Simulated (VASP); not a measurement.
# SrMg3 (Cm) in VASP: single point with PBEsol

Aim: the single point of SrMg3 with PBEsol.

Program: VASP 6.6.1. These are calculated values, not measurements. Logs are shortened: lines on timing, memory, paths and dates and some standing lists are left out, and cuts for length are marked.

## 1. The cell of the first run

The structure is monoclinic, space group Cm (No. 8). The conventional cell has a = 6.181 Å, b = 3.569 Å, c = 10.942 Å, α = 90.00°, β = 90.00°, γ = 90.00°. Sr (site symmetry m) has 7 Mg at 3.53 to 4.78 Å and 6 Sr at 3.57 Å within 4.8 Å. Within 4.1 Å of Mg (site symmetry m) lie 12 Mg at 3.14 to 3.57 Å. Within 4.3 Å of Mg (site symmetry m) lie 9 Mg at 3.24 to 3.57 Å and 3 Sr at 3.62 Å. Mg (site symmetry m) has 9 Mg at 3.14 to 3.57 Å and 3 Sr at 3.53 to 3.84 Å within 4.1 Å.

## 2. Single point, PBEsol (one atom moved)

The input, INCAR:

```
  ALGO = Normal
  EDIFF = 1E-6
  ENCUT = 520
  GGA = PS
  ISIF = 2
  ISMEAR = 0
  LASPH = T
  LCHARG = F
  LREAL = F
  LWAVE = F
  NBANDS = 16
  NELM = 100
  PREC = Accurate
  SIGMA = 0.1
```

The input, KPOINTS:

```
k-points
0
Gamma
  12 12 4
```

The input, POSCAR:

```
SrMg3
1.0
    3.5686817661      0.0000000000      0.0000000000
   -1.7843408831      3.0905690675      0.0000000000
    0.0000000000      0.0000000000     10.9423930000
Sr Mg
1 3
Direct
    0.6666666700      0.3333333300      0.5000000000
    0.6666666700      0.3333333300      0.0000000000
    0.0000000000      0.0000000000      0.2281800000
    0.0606684387      0.1213368774      0.7718200000
```

Potentials or basis: VASP PAW PBE potentials, release 64 (Sr_sv, Mg).

Command:

```bash
$ cat potpaw_PBE.64/Sr_sv/POTCAR potpaw_PBE.64/Mg/POTCAR > POTCAR
$ mpirun -np 1 vasp_std > vasp.out
```

OUTCAR:

```text
EDIFF = 1E-6
   ENCUT = 520
   GGA = PS
   ISIF = 2
   ISMEAR = 0
   LASPH = T
   LREAL = F
   NELM = 100
   PREC = Accurate

 ion  position               nearest neighbor table
   1  0.667  0.333  0.500-   4 3.53   4 3.53   3 3.62   3 3.62   3 3.62   4 3.84
   2  0.667  0.333  0.000-   4 3.14   4 3.14   3 3.24   3 3.24   3 3.24   4 3.49
   3  0.000  0.000  0.228-   2 3.24   2 3.24   2 3.24   1 3.62   1 3.62   1 3.62
   4  0.061  0.121  0.772-   2 3.14   2 3.14   2 3.49   1 3.53   1 3.53   1 3.84

  LATTYP: Found a hexagonal cell.
 ALAT       =     3.5686817661
 C/A-ratio  =     3.0662282930

  Lattice vectors:

 A1 = (   3.5686817661,   0.0000000000,   0.0000000000)
 A2 = (  -1.7843408831,   3.0905690675,   0.0000000000)
 A3 = (   0.0000000000,   0.0000000000,  10.9423930000)

Analysis of symmetry for initial positions (statically):
=====================================================================
 Subroutine PRICEL returns:
 Original cell was already a primitive cell.

 Routine SETGRP: Setting up the symmetry group for a
 hexagonal supercell.

 Subroutine GETGRP returns: Found  2 space group operations
 (whereof  2 operations were pure point group operations)
 out of a pool of 24 trial point group operations.

The static configuration has the point symmetry C_1h.

Analysis of symmetry for dynamics (positions and initial velocities):
=====================================================================
 Subroutine PRICEL returns:
 Original cell was already a primitive cell.

 Routine SETGRP: Setting up the symmetry group for a
 hexagonal supercell.

 Subroutine GETGRP returns: Found  2 space group operations
 (whereof  2 operations were pure point group operations)
 out of a pool of 24 trial point group operations.

The dynamic configuration has the point symmetry C_1h.

 Subroutine INISYM returns: Found  2 space group operations
 (whereof  2 operations are pure point group operations),
 and found     1 'primitive' translations

----------------------------------------------------------------------------------------

                                     Primitive cell

  volume of cell :     120.6865

  direct lattice vectors                    reciprocal lattice vectors
     3.568681766  0.000000000  0.000000000     0.280215515  0.161782503  0.000000000
    -1.784340883  3.090569068  0.000000000     0.000000000  0.323565006  0.000000000
     0.000000000  0.000000000 10.942393000     0.000000000  0.000000000  0.091387688

  length of vectors
     3.568681766  3.568681766 10.942393000     0.323565006  0.323565006  0.091387688

  position of ions in fractional coordinates (direct lattice)
     0.666666670  0.333333330  0.500000000
     0.666666670  0.333333330  0.000000000
     0.000000000  0.000000000  0.228180000
     0.060668439  0.121336877  0.771820000

  ion indices of the primitive-cell ions
   primitive index   ion index
                 1           1
                 2           2
                 3           3
                 4           4

----------------------------------------------------------------------------------------

 KPOINTS: k-points

Automatic generation of k-mesh.
 Grid dimensions read from file:
 generate k-points for:   12   12    4

 Generating k-lattice:

  Cartesian coordinates                     Fractional coordinates (reciprocal lattice)
     0.023351293  0.013481875  0.000000000     0.083333333  0.000000000  0.000000000
     0.000000000  0.026963751  0.000000000     0.000000000  0.083333333  0.000000000
     0.000000000  0.000000000  0.022846922     0.000000000  0.000000000  0.250000000

  Length of vectors
     0.026963751  0.026963751  0.022846922

  Shift w.r.t. Gamma in fractional coordinates (k-lattice)
     0.000000000  0.000000000  0.000000000

 Subroutine IBZKPT returns following result:
 ===========================================

 Found    164 irreducible k-points:

 Following reciprocal coordinates:
            Coordinates               Weight
  0.000000  0.000000  0.000000      1.000000
  0.083333  0.000000  0.000000      4.000000
  0.000000  0.083333  0.000000      2.000000
  0.166667  0.000000  0.000000      4.000000
  0.000000  0.166667  0.000000      2.000000
  0.250000  0.000000  0.000000      4.000000
[... 16 lines left out ...]
 -0.083333  0.416667  0.000000      4.000000
 -0.416667  0.333333  0.000000      4.000000
 [... further k-points ...]
   k-points           NKPTS =    164   k-points in BZ     NKDIM =    164   number of bands    NBANDS=     16
   number of dos      NEDOS =    301   number of ions     NIONS =      4
   total plane-waves  NPLWV =  65856
   dimension x,y,z NGX =    28 NGY =   28 NGZ =   84
   dimension x,y,z NGXF=    56 NGYF=   56 NGZF=  168
   ions per type =               1   3
   NGX,Y,Z   is equivalent  to a cutoff of  13.04, 13.04, 12.76 a.u.
   NGXF,Y,Z  is equivalent  to a cutoff of  26.09, 26.09, 25.52 a.u.
 SYSTEM =  unknown system
   PREC   = accura    normal or accurate (medium, high low for compatibility)
   ISTART =      0    job   : 0-new  1-cont  2-samecut
   ICHARG =      2    charge: 1-file 2-atom 10-const
   ISPIN  =      1    spin polarized calculation?
   LNONCOLLINEAR =      F non collinear calculations
   LSORBIT =      F    spin-orbit coupling
   LASPH  =      T    aspherical Exc in radial PAW
   ENCUT  =  520.0 eV  38.22 Ry    6.18 a.u.   6.64  6.64 20.35*2*pi/ulx,y,z
   NELM   =    100;   NELMIN=  2; NELMDL= -5     # of ELM steps
   EDIFF  = 0.1E-05   stopping-criterion for ELM
   LREAL  =      F    real-space projection
   EDIFFG = 0.1E-04   stopping-criterion for IOM
   NSW    =      0    number of steps for IOM
   IBRION =     -1    ionic relax: 0-MD 1-quasi-New 2-CG
   NFREE  =      0    steps in history (QN), initial steepest desc. (CG)
   ISIF   =      2    stress and relaxation
   ISYM   =      2    0-nonsym 1-usesym 2-fastsym
   POTIM  = 0.5000    time-step for ionic-motion
   TEBEG  =    0.0;   TEEND  =   0.0 temperature during run
   PSTRESS=    0.0 pullay stress
   NELECT =      16.0000    total number of electrons
   NUPDOWN=      -1.0000    fix difference up-down
   EMIN   =  10.00;   EMAX   =-10.00  energy-range for DOS
   EFERMI =   0.00;   METHOD = LEGACY
   ISMEAR =     0;   SIGMA  =   0.10  broadening in eV -4-tet -1-fermi 0-gaus
   EFERMI_NEDOS =   21; number of points for ismear=-14 and -15
   IALGO  =     38    algorithm
   IMIX   =      4    mixing-type and parameters
     AMIX     =   0.40;   BMIX     =  1.00
     AMIX_MAG =   1.60;   BMIX_MAG =  1.00
  volume/ion in A,a.u.               =      30.17       203.61
  Fermi-wavevector in a.u.,A,eV,Ry     =   0.834761  1.577469  9.480884  0.696825
  Thomas-Fermi vector in A             =   1.948206
   LORBIT       =      0    0 simple, 1 ext, 2 COOP (PROOUT), +10 PAW based schemes
   GGA     = PS    functional components
   LHFCALC =     F    Hartree Fock is set to
   AEXX    =    0.0000 exact exchange contribution
   IVDW    =     0    specifies the selected vdW correction
   LEPSILON=     F    determine dielectric tensor
   LRPA    =     F    only Hartree local field effects (RPA)
 non-spin polarized calculation
 Gauss-broadening in eV      SIGMA  =   0.10
  energy-cutoff  :      520.00
  volume of cell :      120.69
 maximum number of plane-waves:      3317
   NGX = 13   NGY = 13   NGZ = 41

 number of electron      16.0000000 magnetization

 Free energy of the ion-electron system (eV)
  ---------------------------------------------------
  ext. energy  EPLUGINS =         0.00000000
  ---------------------------------------------------
  free energy    TOTEN  =        -6.36981270 eV

  energy without entropy =       -6.35803044  energy(sigma->0) =       -6.36392157

 E-fermi :   2.0243     XC(G=0):  -8.1902

 val. band max:        2.0094983374   @ k =   0.3333   0.3333   0.5000
 cond. band min:       2.0362811828   @ k =   0.0000   0.2500   0.0000
 fundamental gap:      0.0267828454
 Fermi energy:         2.0243422627

 k-point     1 :       0.0000    0.0000    0.0000
  band No.  band energies     occupation
      1     -33.7966      2.00000
      2     -15.8333      2.00000
      3     -15.4976      2.00000
      4     -15.4887      2.00000
      5      -3.8105      2.00000
      6      -2.4323      2.00000
[... 8 lines left out ...]
     15       7.7892      0.00000
     16      10.4522      0.00000

 k-point     2 :       0.0833    0.0000    0.0000
  band No.  band energies     occupation
      1     -33.7902      2.00000
      2     -15.8235      2.00000
      3     -15.5519      2.00000
      4     -15.5080      2.00000
      5      -3.6986      2.00000
      6      -2.3317      2.00000
[... 8 lines left out ...]
     15       8.4123      0.00000
     16       8.8315      0.00000

 k-point     3 :       0.0000    0.0833    0.0000
  band No.  band energies     occupation
      1     -33.7902      2.00000
      2     -15.8236      2.00000
      3     -15.5581      2.00000
      4     -15.5017      2.00000
      5      -3.6988      2.00000
      6      -2.3314      2.00000
[... 8 lines left out ...]
     15       8.3487      0.00000
     16       8.8388      0.00000

 k-point     4 :       0.1667    0.0000    0.0000
  band No.  band energies     occupation
      1     -33.7727      2.00000
      2     -15.7964      2.00000
      3     -15.7134      2.00000
      4     -15.5435      2.00000
      5      -3.3654      2.00000
      6      -2.0313      2.00000
[... 8 lines left out ...]
     15       7.1015      0.00000
     16       8.2935      0.00000

 k-point     5 :       0.0000    0.1667    0.0000
  band No.  band energies     occupation
      1     -33.7727      2.00000
      2     -15.7968      2.00000
      3     -15.7193      2.00000
      4     -15.5369      2.00000
      5      -3.3663      2.00000
      6      -2.0303      2.00000
[... 8 lines left out ...]
     15       7.0399      0.00000
     16       8.1197      0.00000

 k-point     6 :       0.2500    0.0000    0.0000
  band No.  band energies     occupation
      1     -33.7487      2.00000
      2     -15.9258      2.00000
      3     -15.7591      2.00000
      4     -15.5911      2.00000
      5      -2.8164      2.00000
      6      -1.5366      2.00000
[... 8 lines left out ...]
     15       6.7293      0.00000
     16       6.9948      0.00000
[... 267 lines left out ...]
 k-point    21 :      -0.3333    0.2500    0.0000
  band No.  band energies     occupation
      1     -33.7334      2.00000
      2     -16.0358      2.00000
      3     -15.7352      2.00000
      4     -15.6432      2.00000
      5      -2.3809      2.00000
      6      -1.1471      2.00000
[... 8 lines left out ...]
     15       6.4112      0.00000
     16       6.5577      0.00000

 k-point    22 :       0.3333    0.0833    0.0000
  band No.  band energies     occupation
      1     -33.7123      2.00000
      2     -16.2028      2.00000
      3     -15.7029      2.00000
      4     -15.6897      2.00000
      5      -1.5228      2.00000
      6      -0.3854      2.00000
[... 8 lines left out ...]
     15       6.0650      0.00000
     16       6.2198      0.00000

 k-point    23 :      -0.0833    0.4167    0.0000
  band No.  band energies     occupation
      1     -33.7124      2.00000
      2     -16.2069      2.00000
      3     -15.7034      2.00000
      4     -15.6843      2.00000
      5      -1.5284      2.00000
      6      -0.3764      2.00000
[... 8 lines left out ...]
     15       5.9921      0.00000
     16       6.1288      0.00000

 k-point    24 :      -0.4167    0.3333    0.0000
  band No.  band energies     occupation
      1     -33.7123      2.00000
      2     -16.2018      2.00000
      3     -15.7028      2.00000
      4     -15.6909      2.00000
      5      -1.5216      2.00000
      6      -0.3887      2.00000
[... 8 lines left out ...]
     15       6.0445      0.00000
     16       6.1573      0.00000

 [... further k-points ...]

------------------------ aborting loop because EDIFF is reached ----------------------------------------

  FORCE on cell =-STRESS in cart. coord.  units (eV):
  Direction    XX          YY          ZZ          XY          YZ          ZX
  --------------------------------------------------------------------------------------
  -------------------------------------------------------------------------------------
  Total       -0.1883080     -1.0107337     -0.5395489      0.0000000      0.0285274     -0.0000000
  in kB       -2.4998889    -13.4180289     -7.1627994      0.0000000      0.3787169     -0.0000000
  external PRESSURE =      -7.6935724 kB  Pullay stress =       0.0000000 kB

 VOLUME and BASIS-vectors are now :
 -----------------------------------------------------------------------------
  energy-cutoff  :      520.00
  volume of cell :      120.69
      direct lattice vectors                 reciprocal lattice vectors
     3.568681766  0.000000000  0.000000000     0.280215515  0.161782503  0.000000000
    -1.784340883  3.090569068  0.000000000     0.000000000  0.323565006  0.000000000
     0.000000000  0.000000000 10.942393000     0.000000000  0.000000000  0.091387688

 POSITION                                       TOTAL-FORCE (eV/Angst)
 -----------------------------------------------------------------------------------
      1.78434      1.03019      5.47120        -0.000000      0.071777     -0.033335
      1.78434      1.03019      0.00000        -0.000000      0.079233      0.047051
      0.00000      0.00000      2.49684        -0.000000      0.004218     -0.061520
     -0.00000      0.37500      8.44556         0.000000     -0.155228      0.047804
 -----------------------------------------------------------------------------------
    total drift:                               -0.000013     -0.000027      0.000011

  FREE ENERGIE OF THE ION-ELECTRON SYSTEM (eV)
  ---------------------------------------------------
  free  energy   TOTEN  =        -6.3698126986 eV

  energy  without entropy=       -6.3580304391  energy(sigma->0) =       -6.36392157
```

Run time: 3.2 min. Hardware: 1 thread of AMD EPYC 9R45 (Zen 5), shared host; peak memory 0.46 GiB.

Results:

```
Free energy            : -6.3698 eV
Pressure               : -0.8 GPa
Largest force          : 0.162 eV/Å
Band gap on the k mesh : zero (bands 8 and 9 overlap by 1.24 eV)
```

Forces on the atoms (eV/Å):
```
Sr   0.000  0.072 -0.033
Mg   0.000  0.079  0.047
Mg   0.000  0.004 -0.062
Mg   0.000 -0.155  0.048
```

Stress tensor (GPa, compression positive):
```
-0.25  0.00  0.00
 0.00 -1.34  0.04
 0.00  0.04 -0.72
```

Caveat: the cell differs from its parent crystal (one atom moved); the PAW data sets were made with another functional, which shifts forces and pressure a little.

The gap in the log of VASP goes by the Fermi energy; the results here count the filled bands.